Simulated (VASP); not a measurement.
# TaAl3 (I4/mmm) in VASP: further runs, part 2 of 2

VASP 6.6.1. The steps go on from the part before.

## (3) Single point, PBEsol (17.25 Å³/atom)

File INCAR:

```
SYSTEM = TaAl3
PREC = Accurate ; ENCUT = 520
EDIFF = 1E-7 ; ISMEAR = 0
SIGMA = 0.15 ; LREAL = .False.
LASPH = .True. ; NELM = 100
ALGO = Fast ; ISIF = 2
LWAVE = .False. ; LCHARG = .False.
GGA = PS ; NBANDS = 18
```

File KPOINTS:

```
regular mesh
0
Gamma
  16 16 16
  0 0 0
```

File POSCAR:

```
TaAl3
1.0
   -2.0615395695      2.0615395695      4.0579344886
    2.0615395695     -2.0615395695      4.0579344886
    2.0615395695      2.0615395695     -4.0579344886
Ta Al
1 3
Direct
    0.5000000000      0.5000000000      0.0000000000
    0.0000000000      0.0000000000      0.0000000000
    0.7500000000      0.2500000000      0.5000000000
    0.2500000000      0.7500000000      0.5000000000
```

Potentials or basis: VASP PAW PBE potentials, release 64 (Ta_pv, Al).

Started as:

```
cat potpaw_PBE.64/Ta_pv/POTCAR potpaw_PBE.64/Al/POTCAR > POTCAR
mpirun -np 1 vasp_std > vasp.out
```

OUTCAR:

```text
SYSTEM = TaAl3
   PREC = Accurate
   ENCUT = 520
   EDIFF = 1E-7
   ISMEAR = 0
   LREAL = .False.
   LASPH = .True.
   NELM = 100
   ISIF = 2
   GGA = PS

 ion  position               nearest neighbor table
   1  0.500  0.500  0.000-   4 2.89   3 2.89   3 2.89   4 2.89   3 2.89   4 2.89   4 2.89   3 2.89
                             2 2.92   2 2.92   2 2.92   2 2.92
   2  0.000  0.000  0.000-   3 2.89   4 2.89   3 2.89   4 2.89   3 2.89   4 2.89   3 2.89   4 2.89
                             1 2.92   1 2.92   1 2.92   1 2.92
   3  0.750  0.250  0.500-   1 2.89   2 2.89   1 2.89   2 2.89   1 2.89   2 2.89   1 2.89   2 2.89
                             4 2.92   4 2.92   4 2.92   4 2.92
   4  0.250  0.750  0.500-   2 2.89   1 2.89   1 2.89   2 2.89   1 2.89   2 2.89   2 2.89   1 2.89
                             3 2.92   3 2.92   3 2.92   3 2.92

  LATTYP: Found a body centered tetragonal cell.
 ALAT       =     4.1230791390
 C/A-ratio  =     1.9684000000

  Lattice vectors:

 A1 = (  -2.0615395695,   2.0615395695,   4.0579344886)
 A2 = (   2.0615395695,  -2.0615395695,   4.0579344886)
 A3 = (   2.0615395695,   2.0615395695,  -4.0579344886)

Analysis of symmetry for initial positions (statically):
=====================================================================
 Subroutine PRICEL returns:
 Original cell was already a primitive cell.

 Routine SETGRP: Setting up the symmetry group for a
 body centered tetragonal supercell.

 Subroutine GETGRP returns: Found 16 space group operations
 (whereof 16 operations were pure point group operations)
 out of a pool of 16 trial point group operations.

The static configuration has the point symmetry D_4h.

Analysis of symmetry for dynamics (positions and initial velocities):
=====================================================================
 Subroutine PRICEL returns:
 Original cell was already a primitive cell.

 Routine SETGRP: Setting up the symmetry group for a
 body centered tetragonal supercell.

 Subroutine GETGRP returns: Found 16 space group operations
 (whereof 16 operations were pure point group operations)
 out of a pool of 16 trial point group operations.

The dynamic configuration has the point symmetry D_4h.

 Subroutine INISYM returns: Found 16 space group operations
 (whereof 16 operations are pure point group operations),
 and found     1 'primitive' translations

----------------------------------------------------------------------------------------

                                     Primitive cell

  volume of cell :      68.9840

  direct lattice vectors                    reciprocal lattice vectors
    -2.061539569  2.061539569  4.057934489     0.000000000  0.242537183  0.123215395
     2.061539569 -2.061539569  4.057934489     0.242537183  0.000000000  0.123215395
     2.061539569  2.061539569 -4.057934489     0.242537183  0.242537183  0.000000000

  length of vectors
     4.996671203  4.996671203  4.996671203     0.272041024  0.272041024  0.342999374

  position of ions in fractional coordinates (direct lattice)
     0.500000000  0.500000000  0.000000000
     0.000000000  0.000000000  0.000000000
     0.750000000  0.250000000  0.500000000
     0.250000000  0.750000000  0.500000000

  ion indices of the primitive-cell ions
   primitive index   ion index
                 1           1
                 2           2
[... 33 lines left out ...]
  0.125000  0.000000  0.000000      8.000000
  0.187500  0.000000  0.000000      8.000000
  0.250000  0.000000  0.000000      8.000000
  0.312500 -0.000000  0.000000      8.000000
[... 16 lines left out ...]
 -0.125000  0.062500  0.000000     16.000000
 -0.062500  0.062500  0.000000      4.000000
 [... further k-points ...]
   k-points           NKPTS =    349   k-points in BZ     NKDIM =    349   number of bands    NBANDS=     18
   number of dos      NEDOS =    301   number of ions     NIONS =      4
   total plane-waves  NPLWV =  64000
   dimension x,y,z NGX =    40 NGY =   40 NGZ =   40
   dimension x,y,z NGXF=    80 NGYF=   80 NGZF=   80
   ions per type =               1   3
   NGX,Y,Z   is equivalent  to a cutoff of  13.31, 13.31, 13.31 a.u.
   NGXF,Y,Z  is equivalent  to a cutoff of  26.62, 26.62, 26.62 a.u.
 SYSTEM =  TaAl3
   PREC   = accura    normal or accurate (medium, high low for compatibility)
   ISTART =      0    job   : 0-new  1-cont  2-samecut
   ICHARG =      2    charge: 1-file 2-atom 10-const
   ISPIN  =      1    spin polarized calculation?
   LNONCOLLINEAR =      F non collinear calculations
   LSORBIT =      F    spin-orbit coupling
   LASPH  =      T    aspherical Exc in radial PAW
   ENCUT  =  520.0 eV  38.22 Ry    6.18 a.u.   9.29  9.29  9.29*2*pi/ulx,y,z
   NELM   =    100;   NELMIN=  2; NELMDL= -5     # of ELM steps
   EDIFF  = 0.1E-06   stopping-criterion for ELM
   LREAL  =      F    real-space projection
   EDIFFG = 0.1E-05   stopping-criterion for IOM
   NSW    =      0    number of steps for IOM
   IBRION =     -1    ionic relax: 0-MD 1-quasi-New 2-CG
   NFREE  =      0    steps in history (QN), initial steepest desc. (CG)
   ISIF   =      2    stress and relaxation
   ISYM   =      2    0-nonsym 1-usesym 2-fastsym
   POTIM  = 0.5000    time-step for ionic-motion
   TEBEG  =    0.0;   TEEND  =   0.0 temperature during run
   PSTRESS=    0.0 pullay stress
   NELECT =      20.0000    total number of electrons
   NUPDOWN=      -1.0000    fix difference up-down
   EMIN   =  10.00;   EMAX   =-10.00  energy-range for DOS
   EFERMI =   0.00;   METHOD = LEGACY
   ISMEAR =     0;   SIGMA  =   0.15  broadening in eV -4-tet -1-fermi 0-gaus
   EFERMI_NEDOS =   21; number of points for ismear=-14 and -15
   IALGO  =     68    algorithm
   IMIX   =      4    mixing-type and parameters
     AMIX     =   0.40;   BMIX     =  1.00
     AMIX_MAG =   1.60;   BMIX_MAG =  1.00
  volume/ion in A,a.u.               =      17.25       116.38
  Fermi-wavevector in a.u.,A,eV,Ry     =   1.083516  2.047549 15.973337  1.174007
  Thomas-Fermi vector in A             =   2.219584
   LORBIT       =      0    0 simple, 1 ext, 2 COOP (PROOUT), +10 PAW based schemes
   GGA     = PS    functional components
   LHFCALC =     F    Hartree Fock is set to
   AEXX    =    0.0000 exact exchange contribution
   IVDW    =     0    specifies the selected vdW correction
   LEPSILON=     F    determine dielectric tensor
   LRPA    =     F    only Hartree local field effects (RPA)
 non-spin polarized calculation
 RMM-DIIS sequential band-by-band and
 Gauss-broadening in eV      SIGMA  =   0.15
  energy-cutoff  :      520.00
  volume of cell :       68.98
 maximum number of plane-waves:      1872
 NGX is ok and might be reduce to    40
   NGX = 19   NGY = 19   NGZ = 19

 number of electron      20.0000000 magnetization

 Free energy of the ion-electron system (eV)
  ---------------------------------------------------
  ext. energy  EPLUGINS =         0.00000000
  ---------------------------------------------------
  free energy    TOTEN  =       -25.49171263 eV

  energy without entropy =      -25.48089449  energy(sigma->0) =      -25.48630356

 E-fermi :   7.0390     XC(G=0): -10.8337

 val. band max:        7.0375371026   @ k =  -0.4375  -0.4375   0.3125
 cond. band min:       7.0447713756   @ k =  -0.0625  -0.0625   0.0625
 fundamental gap:      0.0072342729
 Fermi energy:         7.0390031367

 k-point     1 :       0.0000    0.0000    0.0000
  band No.  band energies     occupation
      1     -27.3961      2.00000
      2     -27.3961      2.00000
      3     -27.1563      2.00000
      4      -3.2572      2.00000
      5       4.2684      2.00000
      6       4.4050      2.00000
[... 481 lines left out ...]
      5       4.3312      2.00000
      6       4.3634      2.00000
[... 10 lines left out ...]
     17      12.1728      0.00000
     18      12.2256      0.00000

 [... further k-points ...]

------------------------ aborting loop because EDIFF is reached ----------------------------------------

  FORCE on cell =-STRESS in cart. coord.  units (eV):
  Direction    XX          YY          ZZ          XY          YZ          ZX
  --------------------------------------------------------------------------------------
  -------------------------------------------------------------------------------------
  Total       -7.1662782     -7.1662782      1.0490189      0.0000000     -0.0000000     -0.0000000
  in kB     -166.4392967   -166.4392967     24.3638289      0.0000000     -0.0000000     -0.0000000
  external PRESSURE =    -102.8382548 kB  Pullay stress =       0.0000000 kB

 VOLUME and BASIS-vectors are now :
 -----------------------------------------------------------------------------
  energy-cutoff  :      520.00
  volume of cell :       68.98
      direct lattice vectors                 reciprocal lattice vectors
    -2.061539569  2.061539569  4.057934489     0.000000000  0.242537183  0.123215395
     2.061539569 -2.061539569  4.057934489     0.242537183  0.000000000  0.123215395
     2.061539569  2.061539569 -4.057934489     0.242537183  0.242537183  0.000000000

 POSITION                                       TOTAL-FORCE (eV/Angst)
 -----------------------------------------------------------------------------------
      0.00000      0.00000      4.05793         0.000000     -0.000000     -0.000000
      0.00000      0.00000      0.00000         0.000000     -0.000000     -0.000000
      0.00000      2.06154      2.02897         0.000000     -0.000000      0.000000
      2.06154      0.00000      2.02897        -0.000000      0.000000      0.000000
 -----------------------------------------------------------------------------------
    total drift:                               -0.000000     -0.000000      0.000000

  FREE ENERGIE OF THE ION-ELECTRON SYSTEM (eV)
  ---------------------------------------------------
  free  energy   TOTEN  =       -25.4917126285 eV

  energy  without entropy=      -25.4808944895  energy(sigma->0) =      -25.48630356
```

OSZICAR:

```text
N       E                     dE             d eps       ncg     rms          rms(c)
DAV:   1     0.777527589298E+02    0.77753E+02   -0.92883E+03 12660   0.951E+02
DAV:   2    -0.238297153533E+02   -0.10158E+03   -0.99223E+02 15622   0.222E+02
DAV:   3    -0.263650259807E+02   -0.25353E+01   -0.24924E+01 16486   0.308E+01
DAV:   4    -0.263920445157E+02   -0.27019E-01   -0.26972E-01 15736   0.344E+00
DAV:   5    -0.263925002397E+02   -0.45572E-03   -0.45570E-03 16052   0.472E-01    0.121E+01
RMM:   6    -0.256013152538E+02    0.79118E+00   -0.19431E+00 13583   0.692E+00    0.501E+00
RMM:   7    -0.255199704777E+02    0.81345E-01   -0.22651E-01 16435   0.257E+00    0.245E+00
RMM:   8    -0.254921818620E+02    0.27789E-01   -0.56398E-02 15126   0.127E+00    0.261E-01
RMM:   9    -0.254927236035E+02   -0.54174E-03   -0.19083E-02 15949   0.576E-01    0.194E-01
RMM:  10    -0.254916677867E+02    0.10558E-02   -0.30991E-03 14585   0.322E-01    0.737E-02
RMM:  11    -0.254917188887E+02   -0.51102E-04   -0.49587E-04 16555   0.128E-01    0.421E-02
RMM:  12    -0.254917156474E+02    0.32413E-05   -0.85173E-05 16641   0.533E-02    0.264E-02
RMM:  13    -0.254917126658E+02    0.29816E-05   -0.31929E-05 15976   0.297E-02    0.456E-03
RMM:  14    -0.254917124169E+02    0.24894E-06   -0.48432E-06 16588   0.126E-02    0.703E-03
RMM:  15    -0.254917125505E+02   -0.13362E-06   -0.13720E-06 15513   0.606E-03    0.829E-03
RMM:  16    -0.254917126285E+02   -0.77956E-07   -0.20237E-07 10630   0.249E-03
   1 F= -.25491713E+02 E0= -.25486304E+02  d E =-.108181E-01
```

Wall time 5.2 min (1 thread of Intel Xeon 6975P-C (Granite Rapids), shared host); peak memory 0.55 GiB.

Results:

```yaml
Free_energy: -25.4917 eV
Pressure: -10.3 GPa
Band_gap_on_the_k_mesh: zero (bands 10 and 11 overlap by 0.36 eV)
```

Stress tensor (GPa, compression positive):
```
-16.64   0.00   0.00
  0.00 -16.64   0.00
  0.00   0.00   2.44
```

Levels at points of the mesh, in eV from the Fermi level:
| k point | band 7 | band 8 | band 9 | band 10 | band 11 | band 12 | band 13 | band 14 |
| --- | --- | --- | --- | --- | --- | --- | --- | --- |
| (0.00, 0.00, 0.00) | -2.33 | -2.33 | -1.86 | -0.01 | 0.76 | 0.76 | 0.83 | 2.05 |
| (0.50, 0.00, 0.00) | -2.64 | -2.30 | -0.84 | -0.39 | 1.00 | 1.12 | 1.62 | 2.96 |
| (0.50, 0.50, 0.00) | -3.69 | -3.08 | -2.99 | -1.47 | 0.73 | 1.39 | 3.26 | 3.36 |
| (0.50, 0.50, 0.50) | -1.83 | -1.83 | -1.20 | 0.05 | 0.05 | 0.31 | 3.06 | 5.00 |

Caveat: the stress differs along the axes, from -17 to 2 GPa; the PAW data sets were made with another functional, which shifts forces and pressure a little; spin-orbit coupling is left out, which moves the levels of the heavy elements.

## (4) Single point, PBEsol (17.25 Å³/atom)

File INCAR:

```
SYSTEM = TaAl3
  ALGO = Fast
  EDIFF = 1E-6
  ENCUT = 520
  GGA = PS
  ISIF = 2
  ISMEAR = 0
  LASPH = .True.
  LCHARG = .False.
  LREAL = .False.
  LWAVE = .False.
  NBANDS = 18
  NELM = 60
  PREC = Accurate
  SIGMA = 0.15
```

File KPOINTS:

```
k-points
0
Gamma
  16 16 16
  0 0 0
```

File POSCAR:

```
TaAl3
1.0
   -1.9803353317      1.9803353317      4.3975512543
    1.9803353317     -1.9803353317      4.3975512543
    1.9803353317      1.9803353317     -4.3975512543
Ta Al
1 3
Direct
    0.5000000000      0.5000000000      0.0000000000
    0.0000000000      0.0000000000      0.0000000000
    0.7500000000      0.2500000000      0.5000000000
    0.2500000000      0.7500000000      0.5000000000
```

Started as:

```
cat potpaw_PBE.64/Ta_pv/POTCAR potpaw_PBE.64/Al/POTCAR > POTCAR
mpirun -np 1 vasp_std > vasp.out
```

Run time: 4.6 min. Hardware: 1 thread of Intel Xeon 6975P-C (Granite Rapids), shared host; peak memory 0.55 GiB.

Results (log left out):

```
Free energy            : -25.8475 eV
Pressure               : -11.3 GPa
Band gap on the k mesh : zero (bands 10 and 11 overlap by 0.54 eV)
```

Stress tensor (GPa, compression positive):
```
-11.44   0.00   0.00
  0.00 -11.44   0.00
  0.00   0.00 -11.10
```

Levels at points of the mesh, in eV from the Fermi level:
| k point | band 6 | band 7 | band 8 | band 9 | band 10 | band 11 | band 12 | band 13 | band 14 | band 15 |
| --- | --- | --- | --- | --- | --- | --- | --- | --- | --- | --- |
| (0.00, 0.00, 0.00) | -2.84 | -2.59 | -2.07 | -2.07 | 0.13 | 1.13 | 1.13 | 1.24 | 1.93 | 3.81 |
| (0.50, 0.00, 0.00) | -4.53 | -3.30 | -2.11 | -1.21 | -0.31 | 1.33 | 1.51 | 2.36 | 2.80 | 3.58 |
| (0.50, 0.50, 0.00) | -5.13 | -3.91 | -3.31 | -2.99 | -1.96 | 0.86 | 1.79 | 2.28 | 2.43 | 2.87 |
| (0.50, 0.50, 0.50) | -3.19 | -1.37 | -1.37 | -1.21 | -0.01 | -0.01 | 0.30 | 2.71 | 4.70 | 4.92 |

Caveat: the cell stands under tension; the PAW data sets were made with another functional, which shifts forces and pressure a little; spin-orbit coupling is left out, which moves the levels of the heavy elements.

## (5) Single point, PBEsol (17.25 Å³/atom)

File INCAR:

```
  ALGO = Fast
  EDIFF = 1E-6
  ENCUT = 520
  GGA = PS
  ISIF = 2
  ISMEAR = 0
  LASPH = T
  LCHARG = F
  LREAL = F
  LWAVE = F
  NBANDS = 18
  NELM = 100
  PREC = Accurate
  SIGMA = 0.15
```

File KPOINTS:

```
k-points
0
Gamma
  16 16 16
```

File POSCAR:

```
TaAl3
1.0
   -2.0341130036      2.0341130036      4.1681009556
    2.0341130036     -2.0341130036      4.1681009556
    2.0341130036      2.0341130036     -4.1681009556
Ta Al
1 3
Direct
    0.5000000000      0.5000000000      0.0000000000
    0.0000000000      0.0000000000      0.0000000000
    0.7500000000      0.2500000000      0.5000000000
    0.2500000000      0.7500000000      0.5000000000
```

Started as:

```
cat potpaw_PBE.64/Ta_pv/POTCAR potpaw_PBE.64/Al/POTCAR > POTCAR
mpirun -np 1 vasp_std > vasp.out
```

Run time: 4.4 min. Hardware: 1 thread of Intel Xeon 6975P-C (Granite Rapids), shared host; peak memory 0.56 GiB.

It converged, with:

- Free energy: -25.6813 eV
- Pressure: -10.9 GPa
- Band gap on the k mesh: zero (bands 10 and 11 overlap by 0.40 eV)

Stress tensor (GPa, compression positive):
```
-15.43   0.00   0.00
  0.00 -15.43   0.00
  0.00   0.00  -1.79
```

Levels at points of the mesh, in eV from the Fermi level:
```csv
k point,band 6,band 7,band 8,band 9,band 10,band 11,band 12,band 13,band 14,band 15
"(0.00, 0.00, 0.00)",-2.62,-2.25,-2.25,-2.20,0.04,0.87,0.87,0.96,2.00,4.08
"(0.50, 0.00, 0.00)",-4.27,-2.87,-2.24,-0.93,-0.38,1.10,1.25,1.86,2.88,4.38
"(0.50, 0.50, 0.00)",-5.13,-3.76,-3.10,-3.06,-1.65,0.76,1.52,2.91,3.12,3.26
"(0.50, 0.50, 0.50)",-3.42,-1.68,-1.68,-1.17,0.02,0.02,0.30,2.98,4.90,5.08
```

Caveat: the stress differs along the axes, from -15 to -2 GPa; the PAW data sets were made with another functional, which shifts forces and pressure a little; spin-orbit coupling is left out, which moves the levels of the heavy elements.

## (6) Overview

| cell | further INCAR settings | gap on the mesh (eV) | pressure (GPa) |
| --- | --- | --- | --- |
| a = 5.295 Å, angles 136.7, 136.7, 62.9°, 4 atoms | ALGO = Fast; EDIFF = 1e-06; NBANDS = 18 | none | -11.0 |
| a = 4.997 Å, angles 131.3, 131.3, 71.4°, 4 atoms | ALGO = Fast; EDIFF = 1e-07; NBANDS = 18 | none | -10.3 |
| a = 5.214 Å, angles 135.4, 135.4, 65.0°, 4 atoms | ALGO = Fast; EDIFF = 1e-06; NBANDS = 18 | none | -11.3 |
| a = 5.064 Å, angles 132.6, 132.6, 69.2°, 4 atoms | ALGO = Fast; EDIFF = 1e-06; NBANDS = 18 | none | -10.9 |

Alike in all rows: task single point; level PBEsol; potentials or basis VASP PAW PBE potentials, release 64 (Ta_pv, Al); no spin polarisation; k mesh 16 × 16 × 16; cutoff (eV) 520; smearing gaussian 0.15 eV.

Caveats: the PAW data sets were made with another functional, which shifts forces and pressure a little; spin-orbit coupling is left out, which moves the levels of the heavy elements; the stress differs along the axes, from -16 to -9 GPa (at least some runs); the stress differs along the axes, from -17 to 2 GPa (at least some runs); the cell stands under tension (at least some runs); the stress differs along the axes, from -15 to -2 GPa (at least some runs).

Absolute energies hang on the potentials; compare differences alone.
